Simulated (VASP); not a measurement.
# ScAu (P1) in VASP: further runs

Runs on ScAu. Level: LDA. Tasks: single point.

Everything below comes from runs of VASP 6.6.1. Logs are shortened: lines on timing, memory, paths and dates and some standing lists are left out, and cuts for length are marked.

### Step 1. The cell of the first run

The typed cell holds 4 atoms: a = 6.781 Å, b = 3.390 Å, c = 3.390 Å, α = 90.00°, β = 90.00°, γ = 90.00°.

### Step 2. Single point, LDA

Contents of INCAR:

```
ALGO = Normal ; EDIFF = 1E-6
ENCUT = 520 ; ISIF = 2
ISMEAR = -1 ; LASPH = T
LCHARG = F ; LREAL = F
LWAVE = F ; NBANDS = 30
NELM = 100 ; PREC = Accurate
SIGMA = 0.08
```

Contents of KPOINTS:

```
k-points
0
Gamma
  3 6 6
```

Contents of POSCAR:

```
ScAu
1.0
    6.7809444800      0.0000000000      0.0000000000
    0.0000000000      3.3904722400      0.0000000000
    0.0000000000      0.0000000000      3.3904722400
Sc Au
2 2
Direct
    0.2150926031      0.4785138722      0.4501479121
    0.7505367453      0.5190586666      0.4867776177
    0.0067415388     -0.0111046478     -0.0077449388
    0.5011033507      0.0116585529      0.0221411634
```

Potentials or basis: VASP PAW LDA potentials, release 64 (Sc_sv, Au).

On the command line:

```
$ cat potpaw_LDA.64/Sc_sv/POTCAR potpaw_LDA.64/Au/POTCAR > POTCAR
$ mpirun -np 1 vasp_std > vasp.out
```

OUTCAR:

```text
EDIFF = 1E-6
   ENCUT = 520
   ISIF = 2
   ISMEAR = -1
   LASPH = T
   LREAL = F
   NELM = 100
   PREC = Accurate

 ion  position               nearest neighbor table
   1  0.215  0.479  0.450-   3 2.68   3 2.72   3 2.85   3 2.89   4 2.89   4 3.02   2 3.16   4 3.17
                             4 3.28
   2  0.751  0.519  0.487-   4 2.85   4 2.88   3 2.89   3 2.91   4 2.99   3 3.01   4 3.02   3 3.03
                             1 3.16
   3  0.007  0.989  0.992-   1 2.68   1 2.72   1 2.85   2 2.89   1 2.89   2 2.91   2 3.01   2 3.03
                             4 3.35   4 3.43
   4  0.501  0.012  0.022-   2 2.85   2 2.88   1 2.89   2 2.99   2 3.02   1 3.02   1 3.17   1 3.28
                             3 3.35   3 3.43

  LATTYP: Found a simple tetragonal cell.
 ALAT       =     3.3904722400
 C/A-ratio  =     2.0000000000

  Lattice vectors:

 A1 = (   0.0000000000,   3.3904722400,   0.0000000000)
 A2 = (   0.0000000000,   0.0000000000,   3.3904722400)
 A3 = (   6.7809444800,   0.0000000000,   0.0000000000)

Analysis of symmetry for initial positions (statically):
=====================================================================
 Subroutine PRICEL returns:
 Original cell was already a primitive cell.

 Routine SETGRP: Setting up the symmetry group for a
 simple tetragonal supercell.

 Subroutine GETGRP returns: Found  1 space group operations
 (whereof  1 operations were pure point group operations)
 out of a pool of 16 trial point group operations.

The static configuration has the point symmetry C_1 .

Analysis of symmetry for dynamics (positions and initial velocities):
=====================================================================
 Subroutine PRICEL returns:
 Original cell was already a primitive cell.

 Routine SETGRP: Setting up the symmetry group for a
 simple tetragonal supercell.

 Subroutine GETGRP returns: Found  1 space group operations
 (whereof  1 operations were pure point group operations)
 out of a pool of 16 trial point group operations.

The dynamic configuration has the point symmetry C_1 .

 Subroutine INISYM returns: Found  1 space group operations
 (whereof  1 operations are pure point group operations),
 and found     1 'primitive' translations

----------------------------------------------------------------------------------------

                                     Primitive cell

  volume of cell :      77.9490

  direct lattice vectors                    reciprocal lattice vectors
     6.780944480  0.000000000  0.000000000     0.147472082  0.000000000  0.000000000
     0.000000000  3.390472240  0.000000000     0.000000000  0.294944164  0.000000000
     0.000000000  0.000000000  3.390472240     0.000000000  0.000000000  0.294944164

  length of vectors
     6.780944480  3.390472240  3.390472240     0.147472082  0.294944164  0.294944164

  position of ions in fractional coordinates (direct lattice)
     0.215092603  0.478513872  0.450147912
     0.750536745  0.519058667  0.486777618
     0.006741539  0.988895352  0.992255061
     0.501103351  0.011658553  0.022141163

  ion indices of the primitive-cell ions
   primitive index   ion index
                 1           1
                 2           2
                 3           3
                 4           4

----------------------------------------------------------------------------------------

 KPOINTS: k-points

Automatic generation of k-mesh.
 Grid dimensions read from file:
 generate k-points for:    3    6    6

 Generating k-lattice:

  Cartesian coordinates                     Fractional coordinates (reciprocal lattice)
     0.049157361  0.000000000  0.000000000     0.333333333  0.000000000  0.000000000
     0.000000000  0.049157361  0.000000000     0.000000000  0.166666667  0.000000000
     0.000000000  0.000000000  0.049157361     0.000000000  0.000000000  0.166666667

  Length of vectors
     0.049157361  0.049157361  0.049157361

  Shift w.r.t. Gamma in fractional coordinates (k-lattice)
     0.000000000  0.000000000  0.000000000

 Subroutine IBZKPT returns following result:
 ===========================================

 Found     56 irreducible k-points:

 Following reciprocal coordinates:
            Coordinates               Weight
  0.000000  0.000000  0.000000      1.000000
  0.333333  0.000000  0.000000      2.000000
  0.000000  0.166667  0.000000      2.000000
  0.000000  0.000000  0.166667      2.000000
  0.333333  0.166667  0.000000      2.000000
  0.333333  0.000000  0.166667      2.000000
[... 16 lines left out ...]
  0.333333 -0.166667 -0.166667      2.000000
  0.333333  0.166667 -0.166667      2.000000
 [... further k-points ...]
   k-points           NKPTS =     56   k-points in BZ     NKDIM =     56   number of bands    NBANDS=     30
   number of dos      NEDOS =    301   number of ions     NIONS =      4
   total plane-waves  NPLWV =  39200
   dimension x,y,z NGX =    50 NGY =   28 NGZ =   28
   dimension x,y,z NGXF=   100 NGYF=   56 NGZF=   56
   ions per type =               2   2
   NGX,Y,Z   is equivalent  to a cutoff of  12.26, 13.73, 13.73 a.u.
   NGXF,Y,Z  is equivalent  to a cutoff of  24.52, 27.46, 27.46 a.u.
 SYSTEM =  unknown system
   PREC   = accura    normal or accurate (medium, high low for compatibility)
   ISTART =      0    job   : 0-new  1-cont  2-samecut
   ICHARG =      2    charge: 1-file 2-atom 10-const
   ISPIN  =      1    spin polarized calculation?
   LNONCOLLINEAR =      F non collinear calculations
   LSORBIT =      F    spin-orbit coupling
   LASPH  =      T    aspherical Exc in radial PAW
   ENCUT  =  520.0 eV  38.22 Ry    6.18 a.u.  12.61  6.30  6.30*2*pi/ulx,y,z
   NELM   =    100;   NELMIN=  2; NELMDL= -5     # of ELM steps
   EDIFF  = 0.1E-05   stopping-criterion for ELM
   LREAL  =      F    real-space projection
   EDIFFG = 0.1E-04   stopping-criterion for IOM
   NSW    =      0    number of steps for IOM
   IBRION =     -1    ionic relax: 0-MD 1-quasi-New 2-CG
   NFREE  =      0    steps in history (QN), initial steepest desc. (CG)
   ISIF   =      2    stress and relaxation
   ISYM   =      2    0-nonsym 1-usesym 2-fastsym
   POTIM  = 0.5000    time-step for ionic-motion
   TEBEG  =    0.0;   TEEND  =   0.0 temperature during run
   PSTRESS=    0.0 pullay stress
   NELECT =      44.0000    total number of electrons
   NUPDOWN=      -1.0000    fix difference up-down
   EMIN   =  10.00;   EMAX   =-10.00  energy-range for DOS
   EFERMI =   0.00;   METHOD = LEGACY
   ISMEAR =    -1;   SIGMA  =   0.08  broadening in eV -4-tet -1-fermi 0-gaus
   EFERMI_NEDOS =   21; number of points for ismear=-14 and -15
   IALGO  =     38    algorithm
   IMIX   =      4    mixing-type and parameters
     AMIX     =   0.40;   BMIX     =  1.00
     AMIX_MAG =   1.60;   BMIX_MAG =  1.00
  volume/ion in A,a.u.               =      19.49       131.51
  Fermi-wavevector in a.u.,A,eV,Ry     =   1.352972  2.556747 24.905923  1.830534
  Thomas-Fermi vector in A             =   2.480266
   LORBIT       =      0    0 simple, 1 ext, 2 COOP (PROOUT), +10 PAW based schemes
   GGA     = CA    functional components
   LHFCALC =     F    Hartree Fock is set to
   AEXX    =    0.0000 exact exchange contribution
   IVDW    =     0    specifies the selected vdW correction
   LEPSILON=     F    determine dielectric tensor
   LRPA    =     F    only Hartree local field effects (RPA)
 non-spin polarized calculation
  energy-cutoff  :      520.00
  volume of cell :       77.95
 maximum number of plane-waves:      2126
 NGX is ok and might be reduce to    50
   NGX = 25   NGY = 13   NGZ = 13

 number of electron      44.0000000 magnetization

 Free energy of the ion-electron system (eV)
  ---------------------------------------------------
  ext. energy  EPLUGINS =         0.00000000
  ---------------------------------------------------
  free energy    TOTEN  =       -25.34981874 eV

  energy without entropy =      -25.28280804  energy(sigma->0) =      -25.31631339

 E-fermi :   6.8180     XC(G=0): -11.6703

 val. band max:        6.8172537813   @ k =   0.0000   0.0000   0.0000
 cond. band min:       6.8334490376   @ k =   0.3333   0.3333   0.1667
 fundamental gap:      0.0161952563
 Fermi energy:         6.8179937220

 k-point     1 :       0.0000    0.0000    0.0000
  band No.  band energies     occupation
      1     -42.6634      2.00000
      2     -42.5231      2.00000
      3     -21.7007      2.00000
      4     -21.5540      2.00000
      5     -21.5535      2.00000
      6     -21.4690      2.00000
[... 22 lines left out ...]
     29       9.5975      0.00000
     30       9.7075      0.00000

 k-point     2 :       0.3333    0.0000    0.0000
  band No.  band energies     occupation
      1     -42.6631      2.00000
      2     -42.5234      2.00000
      3     -21.6763      2.00000
      4     -21.5540      2.00000
      5     -21.5535      2.00000
      6     -21.4935      2.00000
[... 22 lines left out ...]
     29       9.2993      0.00000
     30       9.6186      0.00000

 k-point     3 :       0.0000    0.1667    0.0000
  band No.  band energies     occupation
      1     -42.6600      2.00000
      2     -42.5197      2.00000
      3     -21.6934      2.00000
      4     -21.5936      2.00000
      5     -21.5508      2.00000
      6     -21.4713      2.00000
[... 22 lines left out ...]
     29       9.3316      0.00000
     30       9.5368      0.00000

 k-point     4 :       0.0000    0.0000    0.1667
  band No.  band energies     occupation
      1     -42.6600      2.00000
      2     -42.5197      2.00000
      3     -21.6934      2.00000
      4     -21.5941      2.00000
      5     -21.5503      2.00000
      6     -21.4740      2.00000
[... 616 lines left out ...]
     29       8.9367      0.00000
     30       9.2785      0.00000

 k-point    23 :       0.3333   -0.1667   -0.1667
  band No.  band energies     occupation
      1     -42.6564      2.00000
      2     -42.5166      2.00000
      3     -21.6648      2.00000
      4     -21.5917      2.00000
      5     -21.5880      2.00000
      6     -21.4883      2.00000
[... 22 lines left out ...]
     29       8.9215      0.00000
     30       9.2467      0.00000

 k-point    24 :       0.3333    0.1667   -0.1667
  band No.  band energies     occupation
      1     -42.6565      2.00000
      2     -42.5166      2.00000
      3     -21.6650      2.00000
      4     -21.5914      2.00000
      5     -21.5883      2.00000
      6     -21.4879      2.00000
[... 22 lines left out ...]
     29       8.9690      0.00000
     30       9.2586      0.00000

 [... further k-points ...]

------------------------ aborting loop because EDIFF is reached ----------------------------------------

  FORCE on cell =-STRESS in cart. coord.  units (eV):
  Direction    XX          YY          ZZ          XY          YZ          ZX
  --------------------------------------------------------------------------------------
  -------------------------------------------------------------------------------------
  Total       -1.9364562     -1.9348118     -2.0372603      0.0459068      0.1142856      0.4616847
  in kB      -39.8022555    -39.7684570    -41.8742011      0.9435771      2.3490468      9.4895472
  external PRESSURE =     -40.4816379 kB  Pullay stress =       0.0000000 kB

 VOLUME and BASIS-vectors are now :
 -----------------------------------------------------------------------------
  energy-cutoff  :      520.00
  volume of cell :       77.95
      direct lattice vectors                 reciprocal lattice vectors
     6.780944480  0.000000000  0.000000000     0.147472082  0.000000000  0.000000000
     0.000000000  3.390472240  0.000000000     0.000000000  0.294944164  0.000000000
     0.000000000  0.000000000  3.390472240     0.000000000  0.000000000  0.294944164

 POSITION                                       TOTAL-FORCE (eV/Angst)
 -----------------------------------------------------------------------------------
      1.45853      1.62239      1.52621         1.262657      0.215282      0.526339
      5.08935      1.75985      1.65041        -0.620902     -0.166144      0.103956
      0.04571      3.35282      3.36421        -0.525364     -0.032492     -0.398548
      3.39795      0.03953      0.07507        -0.116391     -0.016646     -0.231747
 -----------------------------------------------------------------------------------
    total drift:                                0.001067      0.000113      0.000473

  FREE ENERGIE OF THE ION-ELECTRON SYSTEM (eV)
  ---------------------------------------------------
  free  energy   TOTEN  =       -25.3498187379 eV

  energy  without entropy=      -25.2828080395  energy(sigma->0) =      -25.31631339
```

Run time: 2.1 min. Hardware: 1 thread of Intel Xeon Platinum 8488C (Sapphire Rapids), shared host; peak memory 0.24 GiB.

Results:

```yaml
Free_energy: -25.3498 eV
Pressure: -4.0 GPa
Largest_force: 1.385 eV/Å
Band_gap_on_the_k_mesh: zero (bands 22 and 23 overlap by 1.55 eV)
```

Forces in eV/Å, atoms in the order of the input:
```
Sc   1.263  0.215  0.526
Sc  -0.621 -0.166  0.104
Au  -0.525 -0.032 -0.399
Au  -0.116 -0.017 -0.232
```

Stress tensor (GPa, compression positive):
```
-3.98  0.09  0.95
 0.09 -3.98  0.23
 0.95  0.23 -4.19
```

Caveat: the cell stands under tension; spin-orbit coupling is left out, which moves the levels of the heavy elements; forces of over 1 eV/Å act on the atoms, so gaps and moduli don't describe the material at rest.

### Step 3. Single point, LDA

Contents of INCAR:

```
  ALGO = Normal
  EDIFF = 1E-6
  ENCUT = 520
  ISIF = 2
  ISMEAR = -1
  LASPH = T
  LCHARG = F
  LREAL = F
  LWAVE = F
  NBANDS = 30
  NELM = 100
  PREC = Accurate
  SIGMA = 0.08
```

KPOINTS is that of step 2.

Contents of POSCAR:

```
ScAu
1.0
    6.7809444800      0.0000000000      0.0000000000
    0.0000000000      3.3904722400      0.0000000000
    0.0000000000      0.0000000000      3.3904722400
Sc Au
2 2
Direct
    0.2151046959      0.4785156418      0.4501635442
    0.7505395473      0.5190568969      0.4867894155
    0.0067396216     -0.0111037629     -0.0077475933
    0.5011017285      0.0116576681      0.0221373292
```

Potentials or basis: VASP PAW LDA potentials, release 64 (Sc_sv, Au).

On the command line:

```
$ cat potpaw_LDA.64/Sc_sv/POTCAR potpaw_LDA.64/Au/POTCAR > POTCAR
$ mpirun -np 1 vasp_std > vasp.out
```

It took 2.5 min on 1 thread of Intel Xeon Platinum 8488C (Sapphire Rapids), shared host; peak memory 0.24 GiB.

The run converged. Its results:

```yaml
Free_energy: -25.3500 eV
Pressure: -4.0 GPa
Largest_force: 1.384 eV/Å
Band_gap_on_the_k_mesh: zero (bands 22 and 23 overlap by 1.55 eV)
```

Forces in eV/Å, atoms in the order of the input:
```
Sc   1.262  0.215  0.526
Sc  -0.621 -0.166  0.104
Au  -0.525 -0.032 -0.398
Au  -0.116 -0.017 -0.232
```

Stress tensor (GPa, compression positive):
```
-3.98  0.09  0.95
 0.09 -3.98  0.23
 0.95  0.23 -4.19
```

Levels at points of the mesh, in eV from the Fermi level:
```
           k point  band 20  band 21  band 22  band 23  band 24  band 25
(0.00, 0.00, 0.00)    -3.43    -2.75     0.00     0.68     0.82     0.99
(0.00, 0.50, 0.00)    -2.79    -2.23    -0.31    -0.19     0.07     1.03
(0.00, 0.00, 0.50)    -2.79    -2.17    -0.32    -0.18     0.03     0.99
(0.00, 0.50, 0.50)    -1.53    -1.52    -1.45    -0.17    -0.15     1.20
```

Caveat: the cell stands under tension; spin-orbit coupling is left out, which moves the levels of the heavy elements; forces of over 1 eV/Å act on the atoms, so gaps and moduli don't describe the material at rest.
